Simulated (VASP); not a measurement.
# CdPd (P4/mmm) in VASP: notebook

The runs below take CdPd through single point, with r2SCAN.

Everything below comes from runs of VASP 6.6.1. Logs are shortened: lines on timing, memory, paths and dates and some standing lists are left out, and cuts for length are marked.

### 1 The cell of the first run

The structure is tetragonal, space group P4/mmm (No. 123). The conventional cell has a = 2.937 Å, b = 2.937 Å, c = 3.522 Å, α = 90.00°, β = 90.00°, γ = 90.00°. Cd (site symmetry 4/mmm) has 8 Pd at 2.72 Å and 6 Cd at 2.94 to 3.52 Å within 3.6 Å. Pd (site symmetry 4/mmm) has 8 Cd at 2.72 Å and 6 Pd at 2.94 to 3.52 Å within 3.6 Å.

### 2 Single point, r2SCAN (strain -0.030 along x and y, -0.030 along z)

POSCAR reads:

```
CdPd
1.0
    2.9367720000      0.0000000000      0.0000000000
    0.0000000000      2.9367720000      0.0000000000
    0.0000000000      0.0000000000      3.5220700000
Cd Pd
1 1
Direct
    0.0000000000      0.0000000000      0.0000000000
    0.5000000000      0.5000000000      0.5000000000
```

INCAR.step1 reads:

```
PREC = Accurate ; ENCUT = 520
ISMEAR = 0 ; SIGMA = 0.15
LREAL = F ; LASPH = T
NELM = 100 ; NBANDS = 18
GGA = PE ; ALGO = Normal
EDIFF = 1E-4 ; LWAVE = T
LCHARG = F
```

INCAR.step2 reads:

```
PREC = Accurate ; ENCUT = 520
EDIFF = 1E-6 ; ISMEAR = 0
SIGMA = 0.15 ; LREAL = F
LASPH = T ; NELM = 100
ALGO = Normal ; ISIF = 2
LWAVE = F ; LCHARG = T
METAGGA = R2SCAN ; LMIXTAU = T
LELF = T ; LVHAR = T
NBANDS = 18 ; ISTART = 1
```

KPOINTS reads:

```
regular mesh
0
Gamma
  16 16 14
```

Potentials or basis: VASP PAW PBE potentials, release 64 (Cd, Pd).

The run is started by

```bash
cat potpaw_PBE.64/Cd/POTCAR potpaw_PBE.64/Pd/POTCAR > POTCAR
cp INCAR.step1 INCAR
mpirun -np 1 vasp_std > vasp.out
cp INCAR.step2 INCAR
mpirun -np 1 vasp_std > vasp.out
```

OUTCAR:

```text
PREC = Accurate
   ENCUT = 520
   EDIFF = 1E-6
   ISMEAR = 0
   LREAL = F
   LASPH = T
   NELM = 100
   ISIF = 2
   METAGGA = R2SCAN
   ISTART = 1

 ion  position               nearest neighbor table
   1  0.000  0.000  0.000-   2 2.72   2 2.72   2 2.72   2 2.72   2 2.72   2 2.72   2 2.72   2 2.72

   2  0.500  0.500  0.500-   1 2.72   1 2.72   1 2.72   1 2.72   1 2.72   1 2.72   1 2.72   1 2.72

  LATTYP: Found a simple tetragonal cell.
 ALAT       =     2.9367720000
 C/A-ratio  =     1.1992997754

  Lattice vectors:

 A1 = (   2.9367720000,   0.0000000000,   0.0000000000)
 A2 = (   0.0000000000,   2.9367720000,   0.0000000000)
 A3 = (   0.0000000000,   0.0000000000,   3.5220700000)

Analysis of symmetry for initial positions (statically):
=====================================================================
 Subroutine PRICEL returns:
 Original cell was already a primitive cell.

 Routine SETGRP: Setting up the symmetry group for a
 simple tetragonal supercell.

 Subroutine GETGRP returns: Found 16 space group operations
 (whereof 16 operations were pure point group operations)
 out of a pool of 16 trial point group operations.

The static configuration has the point symmetry D_4h.

Analysis of symmetry for dynamics (positions and initial velocities):
=====================================================================
 Subroutine PRICEL returns:
 Original cell was already a primitive cell.

 Routine SETGRP: Setting up the symmetry group for a
 simple tetragonal supercell.

 Subroutine GETGRP returns: Found 16 space group operations
 (whereof 16 operations were pure point group operations)
 out of a pool of 16 trial point group operations.

The dynamic configuration has the point symmetry D_4h.

 Subroutine INISYM returns: Found 16 space group operations
 (whereof 16 operations are pure point group operations),
 and found     1 'primitive' translations

----------------------------------------------------------------------------------------

                                     Primitive cell

  volume of cell :      30.3765

  direct lattice vectors                    reciprocal lattice vectors
[... 80 lines left out ...]
   ICHARG =      0    charge: 1-file 2-atom 10-const
   ISPIN  =      1    spin polarized calculation?
   LNONCOLLINEAR =      F non collinear calculations
   LSORBIT =      F    spin-orbit coupling
   LASPH  =      T    aspherical Exc in radial PAW
   ENCUT  =  520.0 eV  38.22 Ry    6.18 a.u.   5.46  5.46  6.55*2*pi/ulx,y,z
   NELM   =    100;   NELMIN=  2; NELMDL=  0     # of ELM steps
   EDIFF  = 0.1E-05   stopping-criterion for ELM
   LREAL  =      F    real-space projection
   EDIFFG = 0.1E-04   stopping-criterion for IOM
   NSW    =      0    number of steps for IOM
   IBRION =     -1    ionic relax: 0-MD 1-quasi-New 2-CG
   NFREE  =      0    steps in history (QN), initial steepest desc. (CG)
   ISIF   =      2    stress and relaxation
   ISYM   =      2    0-nonsym 1-usesym 2-fastsym
   POTIM  = 0.5000    time-step for ionic-motion
   TEBEG  =    0.0;   TEEND  =   0.0 temperature during run
   PSTRESS=    0.0 pullay stress
   NELECT =      22.0000    total number of electrons
   NUPDOWN=      -1.0000    fix difference up-down
   EMIN   =  10.00;   EMAX   =-10.00  energy-range for DOS
   EFERMI =   0.00;   METHOD = LEGACY
   ISMEAR =     0;   SIGMA  =   0.15  broadening in eV -4-tet -1-fermi 0-gaus
   EFERMI_NEDOS =   21; number of points for ismear=-14 and -15
   IALGO  =     38    algorithm
   IMIX   =      4    mixing-type and parameters
     AMIX     =   0.40;   BMIX     =  1.00
     AMIX_MAG =   1.60;   BMIX_MAG =  1.00
  volume/ion in A,a.u.               =      15.19       102.50
  Fermi-wavevector in a.u.,A,eV,Ry     =   1.470177  2.778231 29.407904  2.161420
  Thomas-Fermi vector in A             =   2.585465
   LORBIT       =      0    0 simple, 1 ext, 2 COOP (PROOUT), +10 PAW based schemes
   METAGGA = R2SCAN    functional components
   LHFCALC =     F    Hartree Fock is set to
   AEXX    =    0.0000 exact exchange contribution
   IVDW    =     0    specifies the selected vdW correction
   LEPSILON=     F    determine dielectric tensor
   LRPA    =     F    only Hartree local field effects (RPA)
 non-spin polarized calculation
 Gauss-broadening in eV      SIGMA  =   0.15
  energy-cutoff  :      520.00
  volume of cell :       30.38
 maximum number of plane-waves:       837
 NGX is ok and might be reduce to    24
   NGX = 11   NGY = 11   NGZ = 13

 number of electron      22.0000002 magnetization

 Free energy of the ion-electron system (eV)
  ---------------------------------------------------
  ext. energy  EPLUGINS =         0.00000000
  ---------------------------------------------------
  free energy    TOTEN  =       -43.73116562 eV

  energy without entropy =      -43.72619960  energy(sigma->0) =      -43.72868261

 E-fermi :   7.5642     XC(G=0): -13.9777

 val. band max:        7.5536324584   @ k =   0.2500   0.0000   0.3571
 cond. band min:       7.5998486044   @ k =   0.5000   0.1250   0.3571
 fundamental gap:      0.0462161461
 Fermi energy:         7.5641808474

 k-point     1 :       0.0000    0.0000    0.0000
  band No.  band energies     occupation
      1      -2.8970      2.00000
      2      -2.7373      2.00000
      3      -2.1188      2.00000
      4      -1.5894      2.00000
      5      -1.5894      2.00000
      6      -1.2726      2.00000
[... 481 lines left out ...]
      5      -1.5450      2.00000
      6       2.2792      2.00000
[... 10 lines left out ...]
     17      20.4019      0.00000
     18      21.5537      0.00000

 [... further k-points ...]

------------------------ aborting loop because EDIFF is reached ----------------------------------------

  FORCE on cell =-STRESS in cart. coord.  units (eV):
  Direction    XX          YY          ZZ          XY          YZ          ZX
  --------------------------------------------------------------------------------------
  -------------------------------------------------------------------------------------
  Total        3.7994321      3.7994321      3.9711900      0.0000000     -0.0000000      0.0000000
  in kB      200.3968217    200.3968217    209.4560007      0.0000000     -0.0000000      0.0000000
  external PRESSURE =     203.4165480 kB  Pullay stress =       0.0000000 kB

 VOLUME and BASIS-vectors are now :
 -----------------------------------------------------------------------------
  energy-cutoff  :      520.00
  volume of cell :       30.38
      direct lattice vectors                 reciprocal lattice vectors
     2.936772000  0.000000000  0.000000000     0.340509920  0.000000000  0.000000000
     0.000000000  2.936772000  0.000000000     0.000000000  0.340509920  0.000000000
     0.000000000  0.000000000  3.522070000     0.000000000  0.000000000  0.283923942

 POSITION                                       TOTAL-FORCE (eV/Angst)
 -----------------------------------------------------------------------------------
      0.00000      0.00000      0.00000         0.000000      0.000000      0.000000
      1.46839      1.46839      1.76103         0.000000      0.000000      0.000000
 -----------------------------------------------------------------------------------
    total drift:                                0.000000      0.000000     -0.000000

  FREE ENERGIE OF THE ION-ELECTRON SYSTEM (eV)
  ---------------------------------------------------
  free  energy   TOTEN  =       -43.7311656207 eV

  energy  without entropy=      -43.7261995990  energy(sigma->0) =      -43.72868261
```

It took 2.8 min on 1 thread of Intel Xeon 6975P-C (Granite Rapids), shared host; peak memory 0.32 GiB.

What came out:

```yaml
Free_energy: -43.7312 eV
Pressure: 20.3 GPa
Band_gap_on_the_k_mesh: zero (bands 11 and 12 overlap by 6.79 eV)
```

Caveat: the cell differs from its parent crystal (strain -0.030 along x and y, -0.030 along z); the cell stands under pressure; the PAW data sets were made with another functional, which shifts forces and pressure a little.

### 3 Single point, r2SCAN (strain -0.030 along x and y, -0.015 along z)

Changes to POSCAR since step 2:

```diff
@@ -4,3 +4,3 @@
     0.0000000000      2.9367720000      0.0000000000
-    0.0000000000      0.0000000000      3.5220700000
+    0.0000000000      0.0000000000      3.5765350000
 Cd Pd
```

INCAR.step1 reads:

```
SYSTEM = CdPd
PREC = Accurate
ENCUT = 520
ISMEAR = 0
SIGMA = 0.15
LREAL = .FALSE.
LASPH = .TRUE.
NELM = 100
NBANDS = 18
GGA = PE
ALGO = Normal
EDIFF = 1E-4
LWAVE = .TRUE.
LCHARG = .FALSE.
```

INCAR.step2 reads:

```
SYSTEM = CdPd
PREC = Accurate
ENCUT = 520
EDIFF = 1E-6
ISMEAR = 0
SIGMA = 0.15
LREAL = .FALSE.
LASPH = .TRUE.
NELM = 100
ALGO = Normal
ISIF = 2
LWAVE = .FALSE.
LCHARG = .FALSE.
METAGGA = R2SCAN
LMIXTAU = .TRUE.
NBANDS = 18
ISTART = 1
```

KPOINTS reads:

```
regular mesh
0
G
  16 16 14
  0 0 0
```

Potentials or basis: VASP PAW PBE potentials, release 64 (Cd, Pd).

The run is started by

```bash
cat potpaw_PBE.64/Cd/POTCAR potpaw_PBE.64/Pd/POTCAR > POTCAR
cp INCAR.step1 INCAR
mpirun -np 1 vasp_std > vasp.out
cp INCAR.step2 INCAR
mpirun -np 1 vasp_std > vasp.out
```

Run time: 2.7 min. Hardware: 1 thread of Intel Xeon 6975P-C (Granite Rapids), shared host; peak memory 0.32 GiB.

Results (log left out):

```yaml
Free_energy: -43.7869 eV
Pressure: 16.9 GPa
Band_gap_on_the_k_mesh: zero (bands 11 and 12 overlap by 6.72 eV)
```

Stress tensor (GPa, compression positive):
```
16.83  0.00  0.00
 0.00 16.83  0.00
 0.00  0.00 17.05
```

Levels at points of the mesh, in eV from the Fermi level:
| k point | band 8 | band 9 | band 10 | band 11 | band 12 | band 13 | band 14 | band 15 |
| --- | --- | --- | --- | --- | --- | --- | --- | --- |
| (0.00, 0.00, 0.00) | -3.70 | -2.03 | -2.03 | -1.72 | 3.11 | 9.16 | 9.16 | 10.11 |
| (0.50, 0.00, 0.00) | -4.09 | -3.59 | -2.91 | -2.30 | 0.34 | 10.94 | 11.00 | 11.49 |
| (0.50, 0.50, 0.00) | -2.53 | -2.53 | -0.95 | -0.08 | -0.08 | 5.75 | 6.27 | 11.43 |
| (0.00, 0.00, 0.50) | -4.50 | -2.80 | -2.80 | -2.12 | -1.83 | 14.40 | 14.40 | 14.69 |
| (0.50, 0.00, 0.50) | -2.32 | -2.05 | -1.75 | -1.66 | -0.96 | 3.83 | 4.34 | 15.05 |
| (0.50, 0.50, 0.50) | -4.77 | -1.99 | -0.94 | 4.74 | 6.07 | 6.07 | 6.25 | 6.25 |

Caveat: the cell differs from its parent crystal (strain -0.030 along x and y, -0.015 along z); the cell stands under pressure; the PAW data sets were made with another functional, which shifts forces and pressure a little.

### 4 Single point, r2SCAN (strain -0.030 along x and y, +0.000 along z)

Changes to POSCAR since step 3:

```diff
@@ -4,3 +4,3 @@
     0.0000000000      2.9367720000      0.0000000000
-    0.0000000000      0.0000000000      3.5765350000
+    0.0000000000      0.0000000000      3.6310000000
 Cd Pd
```

INCAR.step1 reads:

```
PREC = Accurate ; ENCUT = 520
ISMEAR = 0 ; SIGMA = 0.15
LREAL = False ; LASPH = True
NELM = 100 ; NBANDS = 18
GGA = PE ; ALGO = Normal
EDIFF = 1E-4 ; LWAVE = True
LCHARG = False
```

INCAR.step2 reads:

```
PREC = Accurate ; ENCUT = 520
EDIFF = 1E-6 ; ISMEAR = 0
SIGMA = 0.15 ; LREAL = False
LASPH = True ; NELM = 100
ALGO = Normal ; ISIF = 2
LWAVE = False ; LCHARG = False
METAGGA = R2SCAN ; LMIXTAU = True
NBANDS = 18 ; ISTART = 1
```

KPOINTS reads:

```
regular mesh
0
Gamma
  16 16 14
```

The run is started by

```bash
cat potpaw_PBE.64/Cd/POTCAR potpaw_PBE.64/Pd/POTCAR > POTCAR
cp INCAR.step1 INCAR
mpirun -np 1 vasp_std > vasp.out
cp INCAR.step2 INCAR
mpirun -np 1 vasp_std > vasp.out
```

Run time: 2.5 min. Hardware: 1 thread of Intel Xeon 6975P-C (Granite Rapids), shared host; peak memory 0.32 GiB.

It converged, with:

| Quantity | Value |
| --- | --- |
| Free energy | -43.8316 eV |
| Pressure | 13.8 GPa |
| Band gap on the k mesh | zero (bands 11 and 12 overlap by 6.69 eV) |

Stress tensor (GPa, compression positive):
```
13.94  0.00  0.00
 0.00 13.94  0.00
 0.00  0.00 13.40
```

Levels at points of the mesh, in eV from the Fermi level:
```tsv
k point	band 8	band 9	band 10	band 11	band 12	band 13	band 14	band 15
(0.00, 0.00, 0.00)	-3.63	-1.97	-1.97	-1.63	2.88	9.30	9.30	9.69
(0.50, 0.00, 0.00)	-4.00	-3.48	-2.79	-2.21	0.42	10.67	10.71	11.22
(0.50, 0.50, 0.00)	-2.50	-2.46	-0.86	0.05	0.05	5.75	6.32	11.20
(0.00, 0.00, 0.50)	-4.39	-2.69	-2.69	-2.16	-1.73	14.31	14.31	14.72
(0.50, 0.00, 0.50)	-2.26	-1.98	-1.71	-1.62	-0.87	3.71	4.29	15.11
(0.50, 0.50, 0.50)	-4.63	-1.96	-0.85	4.73	6.06	6.06	6.14	6.14
```

Caveat: the cell differs from its parent crystal (strain -0.030 along x and y, +0.000 along z); the cell stands under pressure; the PAW data sets were made with another functional, which shifts forces and pressure a little.

### 5 Overview

| cell | gap on the mesh (eV) | pressure (GPa) |
| --- | --- | --- |
| a = 2.937, b = 2.937, c = 3.522 Å, 2 atoms | none | 20.3 |
| a = 2.937, b = 2.937, c = 3.577 Å, 2 atoms | none | 16.9 |
| a = 2.937, b = 2.937, c = 3.631 Å, 2 atoms | none | 13.8 |

Alike in all rows: task single point; level r2SCAN; potentials or basis VASP PAW PBE potentials, release 64 (Cd, Pd); no spin polarisation; k mesh 16 × 16 × 14; cutoff (eV) 520; smearing gaussian 0.15 eV.

Caveats: the cell stands under pressure; the PAW data sets were made with another functional, which shifts forces and pressure a little.

Absolute energies hang on the potentials; compare differences alone.
